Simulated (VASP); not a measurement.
# CdAu (Pm-3m) in VASP: further runs

The runs below take CdAu through single point, with PBEsol.

Everything below comes from runs of VASP 6.6.1. Logs are shortened: lines on timing, memory, paths and dates and some standing lists are left out, and cuts for length are marked.

**1. The cell of the first run**

The structure is cubic, space group Pm-3m (No. 221). Conventional cell: a = 3.186 Å, b = 3.186 Å, c = 3.186 Å, α = 90.00°, β = 90.00°, γ = 90.00°. Cd (site symmetry m-3m) has 8 Au at 2.76 Å and 6 Cd at 3.19 Å within 3.6 Å. Au (site symmetry m-3m) has 8 Cd at 2.76 Å and 6 Au at 3.19 Å within 3.6 Å.

**2. Single point, PBEsol**

Input file INCAR:

```
PREC = Accurate
ENCUT = 520
EDIFF = 1E-7
ISMEAR = -1
SIGMA = 0.05
LREAL = F
LASPH = T
NELM = 100
ALGO = Normal
ISIF = 2
LWAVE = F
LCHARG = F
GGA = PS
NBANDS = 18
```

Input file KPOINTS:

```
Automatic mesh
0
Gamma
  10 10 10
```

Input file POSCAR:

```
CdAu
1.0
    3.1858485472      0.0000000000      0.0000000000
    0.0000000000      3.1858485472      0.0000000000
    0.0000000000      0.0000000000      3.1858485472
Cd Au
1 1
Direct
    0.5000000000      0.5000000000      0.5000000000
    0.0000000000      0.0000000000      0.0000000000
```

Potentials or basis: VASP PAW PBE potentials, release 64 (Cd, Au).

Command:

```
> cat potpaw_PBE.64/Cd/POTCAR potpaw_PBE.64/Au/POTCAR > POTCAR
> mpirun -np 1 vasp_std > vasp.out
```

OUTCAR:

```text
PREC = Accurate
   ENCUT = 520
   EDIFF = 1E-7
   ISMEAR = -1
   LREAL = F
   LASPH = T
   NELM = 100
   ISIF = 2
   GGA = PS

 ion  position               nearest neighbor table
   1  0.500  0.500  0.500-   2 2.76   2 2.76   2 2.76   2 2.76   2 2.76   2 2.76   2 2.76   2 2.76

   2  0.000  0.000  0.000-   1 2.76   1 2.76   1 2.76   1 2.76   1 2.76   1 2.76   1 2.76   1 2.76

  LATTYP: Found a simple cubic cell.
 ALAT       =     3.1858485472

  Lattice vectors:

 A1 = (   3.1858485472,   0.0000000000,   0.0000000000)
 A2 = (   0.0000000000,   3.1858485472,   0.0000000000)
 A3 = (   0.0000000000,   0.0000000000,   3.1858485472)

Analysis of symmetry for initial positions (statically):
=====================================================================
 Subroutine PRICEL returns:
 Original cell was already a primitive cell.

 Routine SETGRP: Setting up the symmetry group for a
 simple cubic supercell.

 Subroutine GETGRP returns: Found 48 space group operations
 (whereof 48 operations were pure point group operations)
 out of a pool of 48 trial point group operations.

The static configuration has the point symmetry O_h .

Analysis of symmetry for dynamics (positions and initial velocities):
=====================================================================
 Subroutine PRICEL returns:
 Original cell was already a primitive cell.

 Routine SETGRP: Setting up the symmetry group for a
 simple cubic supercell.

 Subroutine GETGRP returns: Found 48 space group operations
 (whereof 48 operations were pure point group operations)
 out of a pool of 48 trial point group operations.

The dynamic configuration has the point symmetry O_h .

 Subroutine INISYM returns: Found 48 space group operations
 (whereof 48 operations are pure point group operations),
 and found     1 'primitive' translations

----------------------------------------------------------------------------------------

                                     Primitive cell

  volume of cell :      32.3352

  direct lattice vectors                    reciprocal lattice vectors
     3.185848547  0.000000000  0.000000000     0.313888117  0.000000000  0.000000000
     0.000000000  3.185848547  0.000000000     0.000000000  0.313888117  0.000000000
     0.000000000  0.000000000  3.185848547     0.000000000  0.000000000  0.313888117

  length of vectors
     3.185848547  3.185848547  3.185848547     0.313888117  0.313888117  0.313888117

  position of ions in fractional coordinates (direct lattice)
     0.500000000  0.500000000  0.500000000
     0.000000000  0.000000000  0.000000000

  ion indices of the primitive-cell ions
   primitive index   ion index
                 1           1
                 2           2

----------------------------------------------------------------------------------------

 KPOINTS: Automatic mesh

Automatic generation of k-mesh.
 Grid dimensions read from file:
 generate k-points for:   10   10   10

 Generating k-lattice:

  Cartesian coordinates                     Fractional coordinates (reciprocal lattice)
     0.031388812  0.000000000  0.000000000     0.100000000  0.000000000  0.000000000
     0.000000000  0.031388812  0.000000000     0.000000000  0.100000000  0.000000000
     0.000000000  0.000000000  0.031388812     0.000000000  0.000000000  0.100000000

  Length of vectors
     0.031388812  0.031388812  0.031388812

  Shift w.r.t. Gamma in fractional coordinates (k-lattice)
     0.000000000  0.000000000  0.000000000

 Subroutine IBZKPT returns following result:
 ===========================================

 Found     56 irreducible k-points:

 Following reciprocal coordinates:
            Coordinates               Weight
  0.000000  0.000000  0.000000      1.000000
  0.100000  0.000000  0.000000      6.000000
  0.200000  0.000000  0.000000      6.000000
  0.300000  0.000000  0.000000      6.000000
  0.400000  0.000000  0.000000      6.000000
  0.500000  0.000000  0.000000      3.000000
[... 16 lines left out ...]
  0.200000  0.100000  0.100000     24.000000
  0.300000  0.100000  0.100000     24.000000
 [... further k-points ...]
   k-points           NKPTS =     56   k-points in BZ     NKDIM =     56   number of bands    NBANDS=     18
   number of dos      NEDOS =    301   number of ions     NIONS =      2
   total plane-waves  NPLWV =  13824
   dimension x,y,z NGX =    24 NGY =   24 NGZ =   24
   dimension x,y,z NGXF=    48 NGYF=   48 NGZF=   48
   ions per type =               1   1
   NGX,Y,Z   is equivalent  to a cutoff of  12.52, 12.52, 12.52 a.u.
   NGXF,Y,Z  is equivalent  to a cutoff of  25.05, 25.05, 25.05 a.u.
 SYSTEM =  unknown system
   PREC   = accura    normal or accurate (medium, high low for compatibility)
   ISTART =      0    job   : 0-new  1-cont  2-samecut
   ICHARG =      2    charge: 1-file 2-atom 10-const
   ISPIN  =      1    spin polarized calculation?
   LNONCOLLINEAR =      F non collinear calculations
   LSORBIT =      F    spin-orbit coupling
   LASPH  =      T    aspherical Exc in radial PAW
   ENCUT  =  520.0 eV  38.22 Ry    6.18 a.u.   5.92  5.92  5.92*2*pi/ulx,y,z
   NELM   =    100;   NELMIN=  2; NELMDL= -5     # of ELM steps
   EDIFF  = 0.1E-06   stopping-criterion for ELM
   LREAL  =      F    real-space projection
   EDIFFG = 0.1E-05   stopping-criterion for IOM
   NSW    =      0    number of steps for IOM
   IBRION =     -1    ionic relax: 0-MD 1-quasi-New 2-CG
   NFREE  =      0    steps in history (QN), initial steepest desc. (CG)
   ISIF   =      2    stress and relaxation
   ISYM   =      2    0-nonsym 1-usesym 2-fastsym
   POTIM  = 0.5000    time-step for ionic-motion
   TEBEG  =    0.0;   TEEND  =   0.0 temperature during run
   PSTRESS=    0.0 pullay stress
   NELECT =      23.0000    total number of electrons
   NUPDOWN=      -1.0000    fix difference up-down
   EMIN   =  10.00;   EMAX   =-10.00  energy-range for DOS
   EFERMI =   0.00;   METHOD = LEGACY
   ISMEAR =    -1;   SIGMA  =   0.05  broadening in eV -4-tet -1-fermi 0-gaus
   EFERMI_NEDOS =   21; number of points for ismear=-14 and -15
   IALGO  =     38    algorithm
   IMIX   =      4    mixing-type and parameters
     AMIX     =   0.40;   BMIX     =  1.00
     AMIX_MAG =   1.60;   BMIX_MAG =  1.00
  volume/ion in A,a.u.               =      16.17       109.10
  Fermi-wavevector in a.u.,A,eV,Ry     =   1.461366  2.761581 29.056472  2.135590
  Thomas-Fermi vector in A             =   2.577706
   LORBIT       =      0    0 simple, 1 ext, 2 COOP (PROOUT), +10 PAW based schemes
   GGA     = PS    functional components
   LHFCALC =     F    Hartree Fock is set to
   AEXX    =    0.0000 exact exchange contribution
   IVDW    =     0    specifies the selected vdW correction
   LEPSILON=     F    determine dielectric tensor
   LRPA    =     F    only Hartree local field effects (RPA)
 non-spin polarized calculation
  energy-cutoff  :      520.00
  volume of cell :       32.34
 maximum number of plane-waves:       912
 NGX is ok and might be reduce to    24
   NGX = 11   NGY = 11   NGZ = 11

 number of electron      23.0000008 magnetization

 Free energy of the ion-electron system (eV)
  ---------------------------------------------------
  ext. energy  EPLUGINS =         0.00000000
  ---------------------------------------------------
  free energy    TOTEN  =        -5.22150317 eV

  energy without entropy =       -5.21779744  energy(sigma->0) =       -5.21965031

 E-fermi :   7.8168     XC(G=0): -13.0209

 val. band max:        7.7983692734   @ k =   0.3000   0.1000   0.1000
 cond. band min:       7.9501623731   @ k =   0.4000   0.3000   0.2000
 fundamental gap:      0.1517930997
 Fermi energy:         7.8167763588

 k-point     1 :       0.0000    0.0000    0.0000
  band No.  band energies     occupation
      1      -3.2251      2.00000
      2      -2.3904      2.00000
      3      -2.3904      2.00000
      4      -1.3148      2.00000
      5      -1.3148      2.00000
      6      -1.3148      2.00000
[... 10 lines left out ...]
     17      20.7535      0.00000
     18      24.3698      0.00000

 k-point     2 :       0.1000    0.0000    0.0000
  band No.  band energies     occupation
      1      -3.0441      2.00000
      2      -2.3498      2.00000
      3      -2.3116      2.00000
      4      -1.3267      2.00000
      5      -1.3267      2.00000
      6      -1.2927      2.00000
[... 10 lines left out ...]
     17      21.4303      0.00000
     18      24.2236      0.00000

 k-point     3 :       0.2000    0.0000    0.0000
  band No.  band energies     occupation
      1      -2.5362      2.00000
      2      -2.2392      2.00000
      3      -2.0810      2.00000
      4      -1.3567      2.00000
      5      -1.3567      2.00000
      6      -1.2336      2.00000
[... 10 lines left out ...]
     17      23.6968      0.00000
     18      23.9518      0.00000

 k-point     4 :       0.3000    0.0000    0.0000
  band No.  band energies     occupation
      1      -2.0916      2.00000
      2      -1.9988      2.00000
      3      -1.5291      2.00000
      4      -1.3919      2.00000
      5      -1.3919      2.00000
      6      -1.1576      2.00000
[... 375 lines left out ...]
      4      -1.3785      2.00000
      5      -1.3785      2.00000
      6      -1.2079      2.00000
[... 10 lines left out ...]
     17      21.3520      0.00000
     18      23.9849      0.00000

 k-point    23 :       0.2000    0.1000    0.1000
  band No.  band energies     occupation
      1      -2.2935      2.00000
      2      -2.1244      2.00000
      3      -1.9978      2.00000
      4      -1.4163      2.00000
      5      -1.4030      2.00000
      6      -1.1337      2.00000
[... 10 lines left out ...]
     17      22.8559      0.00000
     18      23.2924      0.00000

 k-point    24 :       0.3000    0.1000    0.1000
  band No.  band energies     occupation
      1      -2.0007      2.00000
      2      -1.9393      2.00000
      3      -1.7342      2.00000
      4      -1.4627      2.00000
      5      -1.2929      2.00000
      6      -0.8475      2.00000
[... 10 lines left out ...]
     17      21.2186      0.00000
     18      22.8188      0.00000

 [... further k-points ...]

------------------------ aborting loop because EDIFF is reached ----------------------------------------

  FORCE on cell =-STRESS in cart. coord.  units (eV):
  Direction    XX          YY          ZZ          XY          YZ          ZX
  --------------------------------------------------------------------------------------
  -------------------------------------------------------------------------------------
  Total        4.2433446      4.2433446      4.2433446     -0.0000000     -0.0000000      0.0000000
  in kB      210.2536336    210.2536336    210.2536336     -0.0000000     -0.0000000      0.0000000
  external PRESSURE =     210.2536336 kB  Pullay stress =       0.0000000 kB

 VOLUME and BASIS-vectors are now :
 -----------------------------------------------------------------------------
  energy-cutoff  :      520.00
  volume of cell :       32.34
      direct lattice vectors                 reciprocal lattice vectors
     3.185848547  0.000000000  0.000000000     0.313888117  0.000000000  0.000000000
     0.000000000  3.185848547  0.000000000     0.000000000  0.313888117  0.000000000
     0.000000000  0.000000000  3.185848547     0.000000000  0.000000000  0.313888117

 POSITION                                       TOTAL-FORCE (eV/Angst)
 -----------------------------------------------------------------------------------
      1.59292      1.59292      1.59292         0.000000      0.000000      0.000000
      0.00000      0.00000      0.00000         0.000000      0.000000      0.000000
 -----------------------------------------------------------------------------------
    total drift:                                0.000000      0.000000     -0.000000

  FREE ENERGIE OF THE ION-ELECTRON SYSTEM (eV)
  ---------------------------------------------------
  free  energy   TOTEN  =        -5.2215031705 eV

  energy  without entropy=       -5.2177974434  energy(sigma->0) =       -5.21965031
```

Wall time 7.4 s (1 thread of Intel Xeon 6975P-C (Granite Rapids), shared host); peak memory 0.16 GiB.

What came out:

| Item | Value |
| --- | --- |
| Free energy | -5.2215 eV |
| Pressure | 21.0 GPa |
| Band gap on the k mesh | zero (an odd number of electrons rules out a gap without spin polarisation) |

Caveat: the cell stands under pressure; the PAW data sets were made with another functional, which shifts forces and pressure a little; spin-orbit coupling is left out, which moves the levels of the heavy elements.

**3. Single point, PBEsol**

This run uses another cell than the first one, of 17.01 Å³/atom.

Input file INCAR:

```
SYSTEM = CdAu
ALGO     = Normal         ! electronic algorithm
EDIFF    = 1E-6           ! SCF threshold, eV
ENCUT    = 520            ! plane-wave cutoff, eV
GGA      = PS             ! functional
ISIF     = 2              ! what is computed and relaxed
ISMEAR   = -1             ! smearing method
LASPH    = .True.         ! aspherical terms in the spheres
LCHARG   = .False.        ! write CHGCAR
LREAL    = .False.        ! projectors in reciprocal space
LWAVE    = .False.        ! write WAVECAR
NBANDS   = 18             ! bands
NELM     = 80             ! most SCF steps
PREC     = Accurate       ! precision mode
SIGMA    = 0.05           ! smearing width, eV
```

Input file KPOINTS:

```
k-points
0
Gamma
  10 10 10
  0 0 0
```

Input file POSCAR:

```
CdAu
1.0
    3.2405555274      0.0000000000      0.0000000000
    0.0000000000      3.2405555274      0.0000000000
    0.0000000000      0.0000000000      3.2405555274
Cd Au
1 1
Direct
    0.5000000000      0.5000000000      0.5000000000
    0.0000000000      0.0000000000      0.0000000000
```

Potentials or basis: VASP PAW PBE potentials, release 64 (Cd, Au).

Command:

```
> cat potpaw_PBE.64/Cd/POTCAR potpaw_PBE.64/Au/POTCAR > POTCAR
> mpirun -np 1 vasp_std > vasp.out
```

Wall time 8.5 s (1 thread of Intel Xeon 6975P-C (Granite Rapids), shared host); peak memory 0.16 GiB.

The run converged. Its results:

```yaml
Free_energy: -5.3878 eV
Pressure: 10.8 GPa
Band_gap_on_the_k_mesh: zero (an odd number of electrons rules out a gap without spin polarisation)
```

Levels at points of the mesh, in eV from the Fermi level:
```
           k point  band 9  band 10  band 11  band 12  band 13  band 14  band 15  band 16
(0.00, 0.00, 0.00)   -3.79    -3.79    -3.79     4.89     4.89     4.89     9.12    12.52
(0.50, 0.00, 0.00)   -4.97    -4.97    -4.10    -2.71    11.09    11.09    11.40    11.57
(0.50, 0.50, 0.00)   -3.96    -3.38    -2.02    -2.02     0.70     2.88    11.51    11.68
(0.50, 0.50, 0.50)   -3.33    -3.33     2.25     2.51     4.06     4.06     4.06     5.70
```

Caveat: the cell stands under pressure; the PAW data sets were made with another functional, which shifts forces and pressure a little; spin-orbit coupling is left out, which moves the levels of the heavy elements.

(Continued in part 2 of 2.)

The gap in the log of VASP goes by the Fermi energy; the results here count the filled bands.